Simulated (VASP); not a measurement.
# Si12O23 (a cell with a defect) in VASP: a series of runs

Si12O23 (a cell with a defect) is run at these levels: PBE, LDA; tasks: single point.

All numbers are computed with VASP 6.6.1; they aren't measurements. Logs are shortened: lines on timing, memory, paths and dates and some standing lists are left out, and cuts for length are marked.

## (1) The cell of the first run

The cell holds a defect, 35 atoms: a = 7.453 Å, b = 7.453 Å, c = 10.037 Å, α = 70.32°, β = 70.32°, γ = 71.35°.

## (2) Single point, PBE, collinear spin

The input, INCAR:

```
PREC = Accurate
ENCUT = 520
EDIFF = 1E-6
ISMEAR = 0
SIGMA = 0.01
LREAL = Auto
LASPH = T
NELM = 200
ALGO = Normal
ISIF = 2
LWAVE = F
LCHARG = F
ISPIN = 2
MAGMOM = 0 0.04 0 0 0 0 0 0 0 0.03 0 0 0.05 0 0 0 0 0.03 0 0 0.04 0 0.03 0 0 0 0.07 0 0 0 0 0.05 0 0.01 0
LORBIT = 11
NUPDOWN = 1.0
GGA = PE
NBANDS = 120
NELECT = 185.0
GGA_COMPAT = F
```

The input, KPOINTS:

```
Automatic mesh
0
Gamma
  1 1 1
  0.25 0.25 0.25
```

The input, POSCAR:

```
Si12O23
1.0
   -2.5092378800      4.3461275100      5.5095130900
    5.0184757700      0.0000000000      5.5095130900
    5.0184757700      8.6922550100      0.0000000000
Si O
12 23
Direct
    0.3999953469      0.9435407512      0.0249872283
    0.9024362707      0.4091398313      0.3061428266
   -0.0053747989     -0.0061879368      0.2517551535
    0.4976938579      0.5072030882      0.0091262367
    0.0964223453      0.5731293519      0.4636995455
    0.5863587748      0.0876608186      0.1965594647
    0.4161063956      0.9272314556      0.5231152094
    0.9045958826      0.4251956052      0.7983382381
    0.0038664481     -0.0103384780      0.7607818201
    0.5129474930      0.4893114742      0.4984603947
    0.0749933920      0.5758394332      0.9779664200
    0.6017923564      0.0659896809      0.6960509521
    0.0183055804      0.4440614143      0.4003117191
    0.5465922315      1.0046127079      0.0818708668
    0.0681140670      0.7993433723      0.3726798985
    0.5715933984      0.3227113556      0.1379978207
    0.1722559188      0.0267792829      0.1057181678
    0.3338812168      0.4772368330      0.4486436762
    0.8058444204      0.9743089814      0.2171011936
    0.4505145727      0.7055627957      0.0610071674
    0.9278135778      0.1816608048      0.3243353426
    0.4244464173      0.0464726538      0.3539018837
    0.9241774482      0.5515214498      0.1446912415
    0.0233599272      0.4527160777      0.8964857533
    0.5676303333      0.9769764112      0.5821777302
    0.0462281663      0.8082420660      0.9005581533
    0.5856933453      0.3042341416      0.6220239954
    0.1939824875     -0.0256970806      0.6210151064
    0.6693512085      0.5102252830      0.8561429792
    0.2996294676      0.4807546469      0.9896809015
    0.8200360125      0.9698408562      0.7179728108
    0.4949058152      0.6911125999      0.5294284894
    0.9547789626      0.1948853551      0.8029552439
    0.4329748867      0.0392601160      0.8488287425
    0.9783806601      0.5546529833      0.6322269943
```

Potentials or basis: VASP PAW PBE potentials, release 64 (Si, O).

On the command line:

```console
cat potpaw_PBE.64/Si/POTCAR potpaw_PBE.64/O/POTCAR > POTCAR
mpirun -np 1 vasp_std > vasp.out
```

OUTCAR:

```text
PREC = Accurate
   ENCUT = 520
   EDIFF = 1E-6
   ISMEAR = 0
   LREAL = Auto
   LASPH = T
   NELM = 200
   ISIF = 2
   ISPIN = 2
   LORBIT = 11
   NUPDOWN = 1.0
   GGA = PE
   NELECT = 185.0

 ion  position               nearest neighbor table
   1  0.400  0.944  0.025-  14 1.62  20 1.63  17 1.63  34 1.63  12 3.08   3 3.11   6 3.14   4 3.14

   2  0.902  0.409  0.306-  21 1.60  23 1.60  13 1.60  10 2.90  11 3.08   3 3.14
   3  0.995  0.994  0.252-  19 1.62  17 1.62  15 1.62  21 1.65   6 3.09   1 3.11   2 3.14
   4  0.498  0.507  0.009-  20 1.63  30 1.63  16 1.63  29 1.63   6 3.05   8 3.07  11 3.13   1 3.14

   5  0.096  0.573  0.464-  35 1.60  15 1.61  13 1.64  18 1.66  10 3.08   8 3.13
   6  0.586  0.088  0.197-  14 1.62  16 1.63  19 1.63  22 1.63   4 3.05   7 3.05   3 3.09   1 3.14

   7  0.416  0.927  0.523-  28 1.61  22 1.62  25 1.62  32 1.65   6 3.05  12 3.12
   8  0.905  0.425  0.798-  24 1.62  33 1.62  35 1.63  29 1.63   4 3.07   5 3.13
   9  0.004  0.990  0.761-  33 1.62  26 1.63  31 1.63  28 1.63  12 3.11  11 3.12
  10  0.513  0.489  0.498-  32 1.59  27 1.60  18 1.61   2 2.90   5 3.08  12 3.11
  11  0.075  0.576  0.978-  24 1.61  26 1.62  30 1.62  23 1.66   2 3.08   9 3.12   4 3.13
  12  0.602  0.066  0.696-  31 1.61  25 1.62  34 1.62  27 1.66   1 3.08  10 3.11   9 3.11   7 3.12

  13  0.018  0.444  0.400-   2 1.60   5 1.64
  14  0.547  0.005  0.082-   6 1.62   1 1.62
  15  0.068  0.799  0.373-   5 1.61   3 1.62
  16  0.572  0.323  0.138-   6 1.63   4 1.63
  17  0.172  0.027  0.106-   3 1.62   1 1.63
  18  0.334  0.477  0.449-  10 1.61   5 1.66
[... 15 lines left out ...]
  34  0.433  0.039  0.849-  12 1.62   1 1.63
  35  0.978  0.555  0.632-   5 1.60   8 1.63

  LATTYP: Found a base centered monoclinic cell.
 ALAT       =    12.1080154062
 B/A-ratio  =     0.7178926287
 C/A-ratio  =     0.8289510050
 COS(beta)  =    -0.4144755031

  Lattice vectors:

 A1 = (   2.5092378800,  -4.3461275100,  -5.5095130900)
 A2 = (  -5.0184757700,   0.0000000000,  -5.5095130900)
 A3 = (   5.0184757700,   8.6922550100,   0.0000000000)

Analysis of symmetry for initial positions (statically):
=====================================================================
 Subroutine PRICEL returns:
 Original cell was already a primitive cell.

 Routine SETGRP: Setting up the symmetry group for a
 base centered monoclinic supercell.

 Subroutine GETGRP returns: Found  1 space group operations
 (whereof  1 operations were pure point group operations)
 out of a pool of  4 trial point group operations.

The static configuration has the point symmetry C_1 .

Analysis of symmetry for dynamics (positions and initial velocities):
=====================================================================
 Subroutine PRICEL returns:
[... 210 lines left out ...]
  free energy    TOTEN  =      -275.84063157 eV

  energy without entropy =     -275.84063157  energy(sigma->0) =     -275.84063157

 E-fermi :   0.6390     XC(G=0):  -8.7570

 val. band max:        1.0255806167   @ k =   0.2500   0.2500   0.2500
 cond. band min:       2.3852149617   @ k =   0.2500   0.2500   0.2500
 fundamental gap:      1.3596343449
 Fermi energy:         1.0789078202

 spin component 1

 k-point     1 :       0.2500    0.2500    0.2500
  band No.  band energies     occupation
      1     -18.7018      1.00000
      2     -18.4539      1.00000
      3     -18.1795      1.00000
      4     -18.1494      1.00000
      5     -18.0260      1.00000
      6     -17.9550      1.00000
[... 96 lines left out ...]
    103       9.3873      0.00000
    104       9.6495      0.00000
 Fermi energy:         0.6390037274

 spin component 2

 k-point     1 :       0.2500    0.2500    0.2500
  band No.  band energies     occupation
      1     -18.6541      1.00000
      2     -18.4011      1.00000
      3     -18.1484      1.00000
      4     -18.1250      1.00000
      5     -17.9882      1.00000
      6     -17.9294      1.00000
[... 96 lines left out ...]
    103       9.4066      0.00000
    104       9.6732      0.00000
 [bands above 104 left out]

------------------------ aborting loop because EDIFF is reached ----------------------------------------

  FORCE on cell =-STRESS in cart. coord.  units (eV):
  Direction    XX          YY          ZZ          XY          YZ          ZX
  --------------------------------------------------------------------------------------
  -------------------------------------------------------------------------------------
  Total      -11.0188497     -4.8177763     -8.3621215      0.5400590     -1.2285496      2.4268513
  in kB      -36.7281738    -16.0586751    -27.8727329      1.8001317     -4.0950175      8.0892123
  external PRESSURE =     -26.8865272 kB  Pullay stress =       0.0000000 kB

 VOLUME and BASIS-vectors are now :
 -----------------------------------------------------------------------------
  energy-cutoff  :      520.00
  volume of cell :      480.67
      direct lattice vectors                 reciprocal lattice vectors
    -2.509237880  4.346127510  5.509513090    -0.099631845  0.057522473  0.090752121
     5.018475770  0.000000000  5.509513090     0.099631845 -0.057522473  0.090752121
     5.018475770  8.692255010  0.000000000     0.049815923  0.086283709 -0.045376061

 POSITION                                       TOTAL-FORCE (eV/Angst)
 -----------------------------------------------------------------------------------
      3.85685      1.95563      7.40223         0.013374     -0.014164      0.008812
      1.32520      6.58317      7.22615         0.019205      0.020063     -0.009077
      3.75510      6.51109     10.95532         0.013710      0.015090      0.001047
      1.34235      2.24237      5.53649         0.004270     -0.011062      0.001565
      4.96135      4.44966      3.68890        -0.007519      0.005414     -0.009558
     -0.04496      4.25693      3.71352        -0.019075     -0.001623      0.000446
[... 27 lines left out ...]
      3.37042      9.26000      2.60178        -0.006343      0.001969     -0.000495
      3.50134      9.74765      8.44627        -0.002003      0.012678     -0.006121
 -----------------------------------------------------------------------------------
    total drift:                                0.013717     -0.014845      0.000881

  FREE ENERGIE OF THE ION-ELECTRON SYSTEM (eV)
  ---------------------------------------------------
  free  energy   TOTEN  =      -275.8406315653 eV

  energy  without entropy=     -275.8406315653  energy(sigma->0) =     -275.84063157

 total charge

# of ion       s       p       d       tot
------------------------------------------
    1        0.632   0.966   0.000   1.597
    2        0.655   0.940   0.000   1.595
    3        0.631   0.967   0.000   1.598
    4        0.635   0.968   0.000   1.603
    5        0.631   0.966   0.000   1.596
    6        0.637   0.974   0.000   1.612
[... 27 lines left out ...]
   34        1.548   3.677   0.000   5.224
   35        1.546   3.696   0.000   5.243
--------------------------------------------------
tot         43.215  96.212   0.000 139.427

 magnetization (x)

# of ion       s       p       d       tot
------------------------------------------
    1        0.000   0.000   0.000   0.001
    2        0.034   0.059   0.000   0.094
    3        0.002   0.002   0.000   0.004
    4        0.000   0.000   0.000   0.000
    5        0.002   0.002   0.000   0.005
    6        0.000   0.000   0.000   0.000
[... 27 lines left out ...]
   34        0.001   0.005   0.000   0.005
   35        0.000   0.003   0.000   0.003
--------------------------------------------------
tot          0.105   0.384   0.000   0.489
```

Wall time 7 min (1 thread of Oxide Virtual Turin-like, shared host); peak memory 0.69 GiB.

What came out:

| Item | Value |
| --- | --- |
| Free energy | -275.8406 eV |
| Largest force | 0.044 eV/Å |
| Net moment | 1.00 μB per cell |
| Site moments | Si +0.00, +0.09, +0.01 (each value once); O +0.05, +0.00, +0.03, +0.04, +0.07, +0.01 (each value once) μB |
| Valence electrons inside the program's atomic spheres | Si 1.60, 1.59, 1.61 (each value once); O 5.22, 5.24, 5.25, 5.23, 5.20, 5.21 (each value once) |

Forces in eV/Å, atoms in the order of the input:
```
Si   0.013 -0.014  0.009
Si   0.019  0.020 -0.009
Si   0.014  0.015  0.001
Si   0.004 -0.011  0.002
Si  -0.008  0.005 -0.010
Si  -0.019 -0.002  0.000
Si  -0.001  0.013 -0.014
Si  -0.019 -0.004 -0.004
Si   0.009  0.011  0.011
Si  -0.019  0.013  0.013
Si  -0.002  0.010 -0.008
Si  -0.018 -0.008  0.007
O    0.026  0.004  0.017
O    0.010 -0.006 -0.003
O   -0.005 -0.013 -0.005
O   -0.007  0.002  0.001
O   -0.007  0.010  0.002
O   -0.003 -0.019 -0.003
O    0.012 -0.004 -0.001
O   -0.001 -0.007  0.002
O   -0.010 -0.014 -0.023
O   -0.009 -0.013  0.008
O    0.000 -0.019 -0.002
O    0.013 -0.009 -0.003
O    0.005 -0.001 -0.007
O   -0.005 -0.011  0.000
O   -0.025  0.025 -0.018
O   -0.002  0.012 -0.002
O    0.011  0.007 -0.008
O    0.005  0.017  0.010
O    0.007  0.011  0.006
O    0.019 -0.025  0.031
O   -0.001 -0.009  0.006
O   -0.006  0.002  0.000
O   -0.002  0.013 -0.006
```

Caveat: the k points lie up to 0.92 Å⁻¹ apart, too coarse for converged energies, forces and pressures; the cell carries a net charge on a neutralising background, which shifts energy and pressure; the cell is charged against a uniform background, so pressure and absolute levels hang on convention; the total moment is fixed, so each spin has its own Fermi level and the state may be an excited one.

## (3) Single point, LDA, collinear spin

The input, INCAR:

```
PREC = Accurate
ENCUT = 520
EDIFF = 1E-6
ISMEAR = -1
SIGMA = 0.01
LREAL = Auto
LASPH = T
NELM = 200
ALGO = Normal
ISIF = 2
LWAVE = F
LCHARG = F
ISPIN = 2
MAGMOM = 0 0.04 0 0 0 0 0 0 0 0.04 0 0 0.05 0 0 0 0 0.03 0 0 0.04 0 0.03 0 0 0 0.07 0 0 0 0 0.05 0 0.01 0
LORBIT = 11
NUPDOWN = 1.0
GGA = CA
NELECT = 185.0
NBANDS = 120
GGA_COMPAT = F
```

KPOINTS is that of step 2.

Changes to POSCAR since step 2:

```diff
@@ -2,5 +2,5 @@
 1.0
-   -2.5092378800      4.3461275100      5.5095130900
-    5.0184757700      0.0000000000      5.5095130900
-    5.0184757700      8.6922550100      0.0000000000
+   -2.5092378850      4.3461275050      5.5095130886
+    5.0184757699      0.0000000000      5.5095130886
+    5.0184757699      8.6922550101      0.0000000000
 Si O
```

Potentials or basis: VASP PAW LDA potentials, release 64 (Si, O).

On the command line:

```console
cat potpaw_LDA.64/Si/POTCAR potpaw_LDA.64/O/POTCAR > POTCAR
mpirun -np 1 vasp_std > vasp.out
```

Run time: 6 min. Hardware: 1 thread of Oxide Virtual Turin-like, shared host; peak memory 0.43 GiB.

Results (log left out):

* Free energy: -301.2817 eV
* Largest force: 0.361 eV/Å
* Net moment: 1.00 μB per cell
* Site moments: Si +0.00, +0.09, +0.01 (each value once); O +0.05, +0.00, +0.03, +0.04, +0.07, +0.01 (each value once) μB
* Valence electrons inside the program's atomic spheres: Si 1.62, 1.61, 1.63 (each value once); O 5.19, 5.20, 5.21, 5.17, 5.18 (each value once)

Forces on the atoms (eV/Å):
```
Si   0.019 -0.021  0.015
Si  -0.103  0.073  0.070
Si   0.025  0.030 -0.010
Si   0.003  0.014 -0.006
Si  -0.015  0.013 -0.016
Si  -0.023  0.005  0.006
Si  -0.021 -0.004  0.000
Si  -0.003 -0.003  0.016
Si   0.006  0.020 -0.006
Si   0.086  0.088 -0.075
Si   0.004  0.034 -0.030
Si  -0.036 -0.022  0.028
O    0.138 -0.101  0.130
O    0.228 -0.003 -0.134
O   -0.079 -0.158 -0.125
O   -0.159 -0.255 -0.170
O   -0.111  0.250 -0.100
O    0.320  0.081  0.053
O    0.269  0.005  0.161
O   -0.062 -0.268  0.059
O   -0.140 -0.194  0.104
O   -0.237  0.232  0.130
O   -0.306  0.159  0.041
O    0.205 -0.135  0.032
O    0.250 -0.021 -0.116
O   -0.177 -0.187 -0.114
O   -0.151 -0.156 -0.209
O   -0.017  0.180  0.010
O   -0.022  0.358 -0.042
O    0.233  0.020  0.152
O    0.237  0.022  0.132
O    0.086 -0.210 -0.020
O   -0.032 -0.151  0.042
O   -0.198  0.238  0.108
O   -0.219  0.069 -0.114
```

Caveat: the k points lie up to 0.92 Å⁻¹ apart, too coarse for converged energies, forces and pressures; the cell carries a net charge on a neutralising background, which shifts energy and pressure; the cell is charged against a uniform background, so pressure and absolute levels hang on convention; the total moment is fixed, so each spin has its own Fermi level and the state may be an excited one.

## (4) Single point, PBE, collinear spin

The input, INCAR:

```
PREC = Accurate
ENCUT = 520
EDIFF = 1E-6
ISMEAR = 0
SIGMA = 0.01
LREAL = Auto
LASPH = True
NELM = 200
ALGO = Normal
ISIF = 2
LWAVE = False
LCHARG = False
ISPIN = 2
MAGMOM = 0 0.04 0 0 0 0 0 0 0 0.03 0 0 0.05 0 0 0 0 0.03 0 0 0.04 0 0.03 0 0 0 0.07 0 0 0 0 0.05 0 0.01 0
LORBIT = 11
NUPDOWN = 1.0
GGA = PE
NELECT = 185.0
NBANDS = 120
GGA_COMPAT = False
```

KPOINTS is that of step 3.

POSCAR is that of step 3.

Potentials or basis: VASP PAW PBE potentials, release 64 (Si, O).

On the command line:

```console
cat potpaw_PBE.64/Si/POTCAR potpaw_PBE.64/O/POTCAR > POTCAR
mpirun -np 1 vasp_std > vasp.out
```

Run time: 7.3 min. Hardware: 1 thread of Oxide Virtual Turin-like, shared host; peak memory 0.7 GiB.

It converged, with:

```
Free energy                                           : -275.8406 eV
Largest force                                         : 0.044 eV/Å
Net moment                                            : 1.00 μB per cell
Site moments                                          : Si +0.00, +0.09, +0.01 (each value once); O +0.05, +0.00, +0.03, +0.04, +0.07, +0.01 (each value once) μB
Valence electrons inside the program's atomic spheres : Si 1.60, 1.59, 1.61 (each value once); O 5.22, 5.24, 5.25, 5.23, 5.20, 5.21 (each value once)
```

Forces in eV/Å, atoms in the order of the input:
```
Si   0.013 -0.014  0.009
Si   0.019  0.020 -0.009
Si   0.014  0.015  0.001
Si   0.004 -0.011  0.002
Si  -0.008  0.005 -0.010
Si  -0.019 -0.002  0.000
Si  -0.001  0.013 -0.014
Si  -0.019 -0.004 -0.004
Si   0.009  0.011  0.011
Si  -0.019  0.013  0.013
Si  -0.002  0.010 -0.008
Si  -0.018 -0.008  0.007
O    0.026  0.004  0.017
O    0.010 -0.006 -0.003
O   -0.005 -0.013 -0.005
O   -0.007  0.002  0.001
O   -0.007  0.010  0.002
O   -0.003 -0.019 -0.003
O    0.012 -0.004 -0.001
O   -0.001 -0.007  0.002
O   -0.010 -0.014 -0.023
O   -0.009 -0.013  0.008
O    0.000 -0.019 -0.002
O    0.013 -0.009 -0.003
O    0.005 -0.001 -0.007
O   -0.005 -0.011  0.000
O   -0.025  0.025 -0.018
O   -0.002  0.012 -0.002
O    0.011  0.007 -0.008
O    0.005  0.017  0.010
O    0.007  0.011  0.006
O    0.019 -0.025  0.031
O   -0.001 -0.009  0.006
O   -0.006  0.002  0.000
O   -0.002  0.013 -0.006
```

Caveat: the k points lie up to 0.92 Å⁻¹ apart, too coarse for converged energies, forces and pressures; the cell carries a net charge on a neutralising background, which shifts energy and pressure; the cell is charged against a uniform background, so pressure and absolute levels hang on convention; the total moment is fixed, so each spin has its own Fermi level and the state may be an excited one.
